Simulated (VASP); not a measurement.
# Ca2Ge: band edges, masses and strain, part 3 of 3

The runs below take Ca2Ge at its given cell and follow the band edges through several levels. The start is a computed cell from the Materials Project.

VASP 6.6.1, plane waves and PAW; the level of theory is named at each step.

So far. Step 16 (Bands of the strained cell, strain along x 0.5 %): The run ends at a pressure of -2.77 GPa.

**17. Deformation of the gap**

This step: gap under strain, LDA; plane waves and PAW (VASP 6.6.1).

The slopes are differences of the gaps above.

This step runs nothing: it gathers the runs above.

Linear strain along the axis, or along all three; slopes differ where strain splits an edge or moves it to another point. Gap under strain:

| strain | gap at -0.5 % (eV) | gap unstrained (eV) | gap at +0.5 % (eV) | slope under compression (eV per unit strain) | slope under tension (eV per unit strain) |
| --- | --- | --- | --- | --- | --- |
| hydrostatic | 0.5258 | 0.5448 | 0.5629 | 3.8 | 3.62 |
| along x | 0.5243 | 0.5448 | 0.5307 | 4.1 | -2.82 |

**18. Orbitals for bands with HSE06, ENCUT 410**

This step: PBE; plane waves and PAW (Ca_sv, Ge_d) (VASP 6.6.1).

The hybrid starts from PBE orbitals, which saves many expensive cycles.

The input, INCAR:

```
SYSTEM = Ca2Ge
PREC = Accurate
ENCUT = 410
EDIFF = 1E-05
NELM = 100
ISMEAR = 0
SIGMA = 0.02
LREAL = .FALSE.
ALGO = Normal
GGA = PE
NBANDS = 23
LORBIT = 11
LWAVE = .TRUE.
LCHARG = .FALSE.
KPAR = 4
```

The input, POSCAR:

```
Ca2Ge
1.0
    0.0000000000      3.5937050000      3.5937050000
    3.5937050000      0.0000000000      3.5937050000
    3.5937050000      3.5937050000      0.0000000000
Ca Ge
2 1
Direct
    0.7500000000      0.7500000000      0.7500000000
    0.2500000000      0.2500000000      0.2500000000
    0.0000000000      0.0000000000      0.0000000000
```

The input, KPOINTS:

```
Automatic mesh
0
Gamma
4 4 4
0 0 0
```

PAW data sets: Ca_sv and Ge_d (LDA family, release 64).

The run is started by

```bash
> mpirun -np 4 vasp_std
```

Run time: 13 s. Hardware: 4 MPI ranks of AMD EPYC 7R43, shared host; peak memory 0.68 GiB.

The PAW data sets were made with LDA, a small mismatch for this functional.

A gap read on the k-mesh alone can miss the band edges.

Numbers from this step:

```yaml
scf_cycles: 12
bands: 23
irreducible_k_points: 8
symmetry_operations: 48
free_energy_toten: -10.10 eV
fermi_energy: 2.418 eV
pressure: 0.1452 GPa
valence_top_at_k: 0.5, 0.5, 0
conduction_bottom_at_k: 0.5, 0.5, 0
least_direct_gap_at_k: 0.5, 0.5, 0
gap_on_the_k_mesh: 0.5593 eV
least_direct_gap_on_the_k_mesh: 0.5593 eV
```

At this level the gap is 0.56 eV on the k-mesh of the self-consistent run, which can miss the band edges.

**19. Bands with HSE06, ENCUT 410**

This step: HSE06; plane waves and PAW (Ca_sv, Ge_d) (VASP 6.6.1).

A quarter of screened exact exchange corrects much of the semilocal gap error; its cost forces a coarser mesh.

The input, INCAR:

```
SYSTEM = Ca2Ge
PREC = Accurate
ENCUT = 410
EDIFF = 1E-06
NELM = 100
ISMEAR = 0
SIGMA = 0.02
LREAL = .FALSE.
ALGO = Normal
LHFCALC = .TRUE.
AEXX = 0.25
GGA = PE
HFSCREEN = 0.2
LASPH = .TRUE.
NBANDS = 23
PRECFOCK = Fast
LORBIT = 11
LWAVE = .FALSE.
LCHARG = .FALSE.
KPAR = 4
ISIF = 2
```

POSCAR is that of step 18.

KPOINTS is that of step 18.

The input, KPOINTS_OPT:

```
Line mode
8
Line-mode
Reciprocal
  0.00000000   0.00000000   0.00000000 GAMMA
  0.50000000   0.00000000   0.50000000 X

  0.50000000   0.00000000   0.50000000 X
  0.50000000   0.25000000   0.75000000 W

  0.50000000   0.25000000   0.75000000 W
  0.37500000   0.37500000   0.75000000 K

  0.37500000   0.37500000   0.75000000 K
  0.00000000   0.00000000   0.00000000 GAMMA

  0.00000000   0.00000000   0.00000000 GAMMA
  0.50000000   0.50000000   0.50000000 L

  0.50000000   0.50000000   0.50000000 L
  0.62500000   0.25000000   0.62500000 U

  0.62500000   0.25000000   0.62500000 U
  0.50000000   0.25000000   0.75000000 W

  0.50000000   0.25000000   0.75000000 W
  0.50000000   0.50000000   0.50000000 L

  0.50000000   0.50000000   0.50000000 L
  0.37500000   0.37500000   0.75000000 K

  0.62500000   0.25000000   0.62500000 U
  0.50000000   0.00000000   0.50000000 X
```

The run starts from files that an earlier step left in the folder.

The run is started by

```bash
> mpirun -np 4 vasp_std
```

The job ended after 11 min (4 MPI ranks).

The run ended with an error.

VASP's message: “internal error in CHECK_GEN_LAYOUT: G-vectors changed at ik:13 old: 1742 new: 1741”. No number of this run is used.

**20. Orbitals for bands with HSE06, ENCUT 417**

Against the failed run before it, this one has the cutoff, the threshold and the exact exchange changed.

This step: PBE; plane waves and PAW (Ca_sv, Ge_d) (VASP 6.6.1).

The input, INCAR:

```
SYSTEM = Ca2Ge
PREC = Accurate
ENCUT = 417
EDIFF = 1E-05
NELM = 100
ISMEAR = 0
SIGMA = 0.02
LREAL = .FALSE.
ALGO = Normal
GGA = PE
NBANDS = 23
LORBIT = 11
LWAVE = .TRUE.
LCHARG = .FALSE.
KPAR = 4
```

POSCAR is that of step 19.

KPOINTS is that of step 19.

The run is started by

```bash
> mpirun -np 4 vasp_std
```

Run time: 15 s. Hardware: 4 MPI ranks; peak memory 0.68 GiB.

Numbers from this step:

- pressure: 0.1538 GPa
- gap on the k-mesh: 0.5594 eV
- least direct gap on the k-mesh: 0.5594 eV

The run ends at a pressure of 0.15 GPa.

**21. Bands with HSE06, ENCUT 417**

This step: HSE06; plane waves and PAW (Ca_sv, Ge_d) (VASP 6.6.1).

The input, INCAR:

```
SYSTEM = Ca2Ge
PREC = Accurate
ENCUT = 417
EDIFF = 1E-06
NELM = 100
ISMEAR = 0
SIGMA = 0.02
LREAL = .FALSE.
ALGO = Normal
LHFCALC = .TRUE.
AEXX = 0.25
GGA = PE
HFSCREEN = 0.2
LASPH = .TRUE.
NBANDS = 23
PRECFOCK = Fast
LORBIT = 11
LWAVE = .FALSE.
LCHARG = .FALSE.
KPAR = 4
ISIF = 2
```

POSCAR is that of step 20.

KPOINTS is that of step 20.

KPOINTS_OPT is that of step 19.

The run starts from files that an earlier step left in the folder.

The run is started by

```bash
> mpirun -np 4 vasp_std
```

Run time: 12 min. Hardware: 4 MPI ranks.

The run ended with an error.

VASP's message: “internal error in CHECK_GEN_LAYOUT: G-vectors changed at ik:11 old: 1774 new: 1773”. No number of this run is used.

**22. Summary of results**

| Quantity | Value |
| --- | --- |
| gap, LDA | 0.545 eV |
| gap with spin-orbit coupling | 0.512 eV |
| electron masses, over edge bands and x, y, z, with spin-orbit coupling | 0.37 to 0.52 electron masses |
| hole masses, over edge bands and x, y, z, with spin-orbit coupling | 0.36 to 3.1 electron masses |
| mean electronic dielectric constant | 12.9 |

What this shows: In this Fm-3m structure, which need not be the stable phase, the LDA gap is 0.55 eV and direct. Spin-orbit coupling changes the gap by -0.03 eV. The two step lengths give masses within 2 % of each other, so the edges are near parabolic along x, y and z; other directions were not tested. The strain series leaves spin-orbit coupling out, which changes how the degenerate top splits under uniaxial strain, so those slopes would differ with it. Stretching all axes by 0.5 % moves the gap by +18 meV. Where a small direct gap sets a mass, a semilocal functional that makes the gap too small makes the mass too light; phonons, excitons and temperature are left out.

[Lines on the potential files, build, host, timing and source positions are cut from VASP's logs without a mark.]

[Logs are printed without paths, hosts, clocks, repeated set-up lines and the standing remarks that a program may print on its own settings, such as how far it seeks lower states.]

[Hosts, paths, dates, database ids (printed as entryN), source tags and the programs' standing remarks are cut or masked in the printed files.]

[In band tables of VASP the shares of atoms and orbitals are scaled to a sum of 1 inside the atoms' spheres.]
